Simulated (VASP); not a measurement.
# TiAu (P-6m2) in VASP: notebook, part 2 of 2

VASP 6.6.1.

**4. Single point, PBEsol**

This run uses another cell than the first one, of 18.64 Å³/atom, 1.039 times its volume.

INCAR

```
  PREC = Accurate
  ENCUT = 520
  EDIFF = 1E-6
  ISMEAR = -1
  SIGMA = 0.05
  LREAL = False
  LASPH = True
  NELM = 60
  ALGO = Normal
  ISIF = 2
  LWAVE = False
  LCHARG = False
  GGA = PS
  NBANDS = 18
```

KPOINTS

```
regular mesh
0
Gamma
  11 11 6
```

POSCAR

```
TiAu
1.0
    3.0450492235      0.0000000000      0.0000000000
   -1.5225246117      2.6370898979      0.0000000000
    0.0000000000      0.0000000000      4.6433351463
Ti Au
1 1
Direct
    0.0000000000      0.0000000000      0.0000000000
    0.3333333333      0.6666666667      0.5000000000
```

Potentials or basis: VASP PAW PBE potentials, release 64 (Ti_sv, Au).

Launch:

```console
$ cat potpaw_PBE.64/Ti_sv/POTCAR potpaw_PBE.64/Au/POTCAR > POTCAR
$ mpirun -np 1 vasp_std > vasp.out
```

OUTCAR:

```text
PREC = Accurate
   ENCUT = 520
   EDIFF = 1E-6
   ISMEAR = -1
   LREAL = False
   LASPH = True
   NELM = 60
   ISIF = 2
   GGA = PS

 ion  position               nearest neighbor table
   1  0.000  0.000  0.000-   2 2.91   2 2.91   2 2.91   2 2.91   2 2.91   2 2.91
   2  0.333  0.667  0.500-   1 2.91   1 2.91   1 2.91   1 2.91   1 2.91   1 2.91

  LATTYP: Found a hexagonal cell.
 ALAT       =     3.0450492235
 C/A-ratio  =     1.5248801597

  Lattice vectors:

 A1 = (   3.0450492235,   0.0000000000,   0.0000000000)
 A2 = (  -1.5225246117,   2.6370898979,   0.0000000000)
 A3 = (   0.0000000000,   0.0000000000,   4.6433351463)

Analysis of symmetry for initial positions (statically):
=====================================================================
 Subroutine PRICEL returns:
 Original cell was already a primitive cell.

 Routine SETGRP: Setting up the symmetry group for a
 hexagonal supercell.

 Subroutine GETGRP returns: Found 12 space group operations
 (whereof 12 operations were pure point group operations)
 out of a pool of 24 trial point group operations.

The static configuration has the point symmetry D_3h.

Analysis of symmetry for dynamics (positions and initial velocities):
=====================================================================
 Subroutine PRICEL returns:
 Original cell was already a primitive cell.

 Routine SETGRP: Setting up the symmetry group for a
 hexagonal supercell.

 Subroutine GETGRP returns: Found 12 space group operations
 (whereof 12 operations were pure point group operations)
 out of a pool of 24 trial point group operations.

The dynamic configuration has the point symmetry D_3h.

 Subroutine INISYM returns: Found 12 space group operations
 (whereof 12 operations are pure point group operations),
 and found     1 'primitive' translations

----------------------------------------------------------------------------------------

                                     Primitive cell

  volume of cell :      37.2863

  direct lattice vectors                    reciprocal lattice vectors
     3.045049223  0.000000000  0.000000000     0.328401916  0.189602941  0.000000000
    -1.522524612  2.637089898  0.000000000     0.000000000  0.379205882  0.000000000
     0.000000000  0.000000000  4.643335146     0.000000000  0.000000000  0.215362443

  length of vectors
     3.045049223  3.045049149  4.643335146     0.379205873  0.379205882  0.215362443

  position of ions in fractional coordinates (direct lattice)
     0.000000000  0.000000000  0.000000000
     0.333333333  0.666666667  0.500000000

  ion indices of the primitive-cell ions
   primitive index   ion index
                 1           1
                 2           2

----------------------------------------------------------------------------------------

 KPOINTS: regular mesh

Automatic generation of k-mesh.
 Grid dimensions read from file:
 generate k-points for:   11   11    6

 Generating k-lattice:

  Cartesian coordinates                     Fractional coordinates (reciprocal lattice)
     0.029854720  0.017236631  0.000000000     0.090909091  0.000000000  0.000000000
     0.000000000  0.034473262  0.000000000     0.000000000  0.090909091  0.000000000
     0.000000000  0.000000000  0.035893740     0.000000000  0.000000000  0.166666667

  Length of vectors
     0.034473261  0.034473262  0.035893740

  Shift w.r.t. Gamma in fractional coordinates (k-lattice)
     0.000000000  0.000000000  0.000000000

 Subroutine IBZKPT returns following result:
 ===========================================

 Found     64 irreducible k-points:

 Following reciprocal coordinates:
            Coordinates               Weight
  0.000000  0.000000  0.000000      1.000000
  0.090909  0.000000  0.000000      6.000000
  0.181818  0.000000  0.000000      6.000000
  0.272727  0.000000  0.000000      6.000000
  0.363636  0.000000  0.000000      6.000000
  0.454545  0.000000  0.000000      6.000000
[... 16 lines left out ...]
  0.090909  0.090909  0.166667     12.000000
  0.181818  0.090909  0.166667     24.000000
 [... further k-points ...]
   k-points           NKPTS =     64   k-points in BZ     NKDIM =     64   number of bands    NBANDS=     18
   number of dos      NEDOS =    301   number of ions     NIONS =      2
   total plane-waves  NPLWV =  20736
   dimension x,y,z NGX =    24 NGY =   24 NGZ =   36
   dimension x,y,z NGXF=    48 NGYF=   48 NGZF=   72
   ions per type =               1   1
   NGX,Y,Z   is equivalent  to a cutoff of  13.10, 13.10, 12.89 a.u.
   NGXF,Y,Z  is equivalent  to a cutoff of  26.21, 26.21, 25.78 a.u.
 SYSTEM =  unknown system
   PREC   = accura    normal or accurate (medium, high low for compatibility)
   ISTART =      0    job   : 0-new  1-cont  2-samecut
   ICHARG =      2    charge: 1-file 2-atom 10-const
   ISPIN  =      1    spin polarized calculation?
   LNONCOLLINEAR =      F non collinear calculations
   LSORBIT =      F    spin-orbit coupling
   LASPH  =      T    aspherical Exc in radial PAW
   ENCUT  =  520.0 eV  38.22 Ry    6.18 a.u.   5.66  5.66  8.63*2*pi/ulx,y,z
   NELM   =     60;   NELMIN=  2; NELMDL= -5     # of ELM steps
   EDIFF  = 0.1E-05   stopping-criterion for ELM
   LREAL  =      F    real-space projection
   EDIFFG = 0.1E-04   stopping-criterion for IOM
   NSW    =      0    number of steps for IOM
   IBRION =     -1    ionic relax: 0-MD 1-quasi-New 2-CG
   NFREE  =      0    steps in history (QN), initial steepest desc. (CG)
   ISIF   =      2    stress and relaxation
   ISYM   =      2    0-nonsym 1-usesym 2-fastsym
   POTIM  = 0.5000    time-step for ionic-motion
   TEBEG  =    0.0;   TEEND  =   0.0 temperature during run
   PSTRESS=    0.0 pullay stress
   NELECT =      23.0000    total number of electrons
   NUPDOWN=      -1.0000    fix difference up-down
   EMIN   =  10.00;   EMAX   =-10.00  energy-range for DOS
   EFERMI =   0.00;   METHOD = LEGACY
   ISMEAR =    -1;   SIGMA  =   0.05  broadening in eV -4-tet -1-fermi 0-gaus
   EFERMI_NEDOS =   21; number of points for ismear=-14 and -15
   IALGO  =     38    algorithm
   IMIX   =      4    mixing-type and parameters
     AMIX     =   0.40;   BMIX     =  1.00
     AMIX_MAG =   1.60;   BMIX_MAG =  1.00
  volume/ion in A,a.u.               =      18.64       125.81
  Fermi-wavevector in a.u.,A,eV,Ry     =   1.393588  2.633499 26.423699  1.942087
  Thomas-Fermi vector in A             =   2.517219
   LORBIT       =      0    0 simple, 1 ext, 2 COOP (PROOUT), +10 PAW based schemes
   GGA     = PS    functional components
   LHFCALC =     F    Hartree Fock is set to
   AEXX    =    0.0000 exact exchange contribution
   IVDW    =     0    specifies the selected vdW correction
   LEPSILON=     F    determine dielectric tensor
   LRPA    =     F    only Hartree local field effects (RPA)
 non-spin polarized calculation
  energy-cutoff  :      520.00
  volume of cell :       37.29
 maximum number of plane-waves:      1016
 NGX is ok and might be reduce to    24
   NGX = 11   NGY = 11   NGZ = 17

 number of electron      22.9999997 magnetization

 Free energy of the ion-electron system (eV)
  ---------------------------------------------------
  ext. energy  EPLUGINS =         0.00000000
  ---------------------------------------------------
  free energy    TOTEN  =       -12.44407032 eV

  energy without entropy =      -12.41451855  energy(sigma->0) =      -12.42929443

 E-fermi :   7.9498     XC(G=0): -11.8259

 val. band max:        7.9470981947   @ k =   0.3636   0.1818   0.1667
 cond. band min:       7.9587498716   @ k =   0.2727   0.0909   0.3333
 fundamental gap:      0.0116516769
 Fermi energy:         7.9498124908

 k-point     1 :       0.0000    0.0000    0.0000
  band No.  band energies     occupation
      1     -49.0092      2.00000
      2     -25.4496      2.00000
      3     -25.1079      2.00000
      4     -25.1079      2.00000
      5      -0.2386      2.00000
      6       2.2302      2.00000
[... 10 lines left out ...]
     17      13.8689      0.00000
     18      21.7087      0.00000

 k-point     2 :       0.0909    0.0000    0.0000
  band No.  band energies     occupation
      1     -49.0055      2.00000
      2     -25.4460      2.00000
      3     -25.1343      2.00000
      4     -25.1140      2.00000
      5      -0.0117      2.00000
      6       2.3303      2.00000
[... 10 lines left out ...]
     17      13.8612      0.00000
     18      21.3668      0.00000
[... 442 lines left out ...]
 k-point    24 :       0.1818    0.0909    0.1667
  band No.  band energies     occupation
      1     -48.9874      2.00000
      2     -25.4294      2.00000
      3     -25.2572      2.00000
      4     -25.1498      2.00000
      5       1.3503      2.00000
      6       2.7839      2.00000
[... 10 lines left out ...]
     17      15.4539      0.00000
     18      17.6831      0.00000

 [... further k-points ...]
[... 5 lines left out ...]
  --------------------------------------------------------------------------------------
  -------------------------------------------------------------------------------------
  Total       -2.7835933     -2.7835931     -3.4746282     -0.0000000     -0.0000000      0.0000000
  in kB     -119.6098861   -119.6098783   -149.3033815     -0.0000000     -0.0000000      0.0000000
  external PRESSURE =    -129.5077153 kB  Pullay stress =       0.0000000 kB

 VOLUME and BASIS-vectors are now :
 -----------------------------------------------------------------------------
  energy-cutoff  :      520.00
  volume of cell :       37.29
      direct lattice vectors                 reciprocal lattice vectors
     3.045049223  0.000000000  0.000000000     0.328401916  0.189602941  0.000000000
    -1.522524612  2.637089898  0.000000000     0.000000000  0.379205882  0.000000000
     0.000000000  0.000000000  4.643335146     0.000000000  0.000000000  0.215362443

 POSITION                                       TOTAL-FORCE (eV/Angst)
 -----------------------------------------------------------------------------------
      0.00000      0.00000      0.00000         0.000000      0.000000      0.000000
     -0.00000      1.75806      2.32167        -0.000000     -0.000000      0.000000
 -----------------------------------------------------------------------------------
    total drift:                                0.000000      0.000000     -0.000000

  FREE ENERGIE OF THE ION-ELECTRON SYSTEM (eV)
  ---------------------------------------------------
  free  energy   TOTEN  =       -12.4440703237 eV

  energy  without entropy=      -12.4145185459  energy(sigma->0) =      -12.42929443
```

It took 31 s on 1 thread of Intel Xeon Platinum 8259CL at 2.50GHz (Skylake/Cascade Lake), shared host; peak memory 0.18 GiB.

Results:

```
Free energy            : -12.4441 eV
Pressure               : -13.0 GPa
Band gap on the k mesh : none (metal or under the smearing width)
```

Levels at points of the mesh, in eV from the Fermi level:
```tsv
k point	band 9	band 10	band 11	band 12	band 13	band 14	band 15	band 16
(0.00, 0.00, 0.00)	-3.57	-3.57	-0.91	0.12	0.76	0.76	2.01	2.01
(0.00, 0.00, 0.50)	-4.46	-3.60	-3.60	-0.10	0.99	0.99	1.99	1.99
```

Caveat: the PAW data sets were made with another functional, which shifts forces and pressure a little. Spin-orbit coupling is left out, which matters for the levels of Au.

**5. The runs side by side**

| cell | gap on the mesh (eV) | pressure (GPa) |
| --- | --- | --- |
| P-6m2, 17.94 Å³/atom | none | -9.4 |
| P-6m2, 18.29 Å³/atom | none | -11.3 |
| P-6m2, 18.64 Å³/atom | none | -13.0 |

Alike in all rows: task single point; level PBEsol; potentials or basis VASP PAW PBE potentials, release 64 (Ti_sv, Au); no spin polarisation; k mesh 11 × 11 × 6; cutoff (eV) 520; smearing fermi-dirac 0.05 eV.

Every run on the cell as given and a fine mesh finds a metal.

Caveats: the PAW data sets were made with another functional, which shifts forces and pressure a little.

Absolute energies hang on the potentials; compare differences alone.
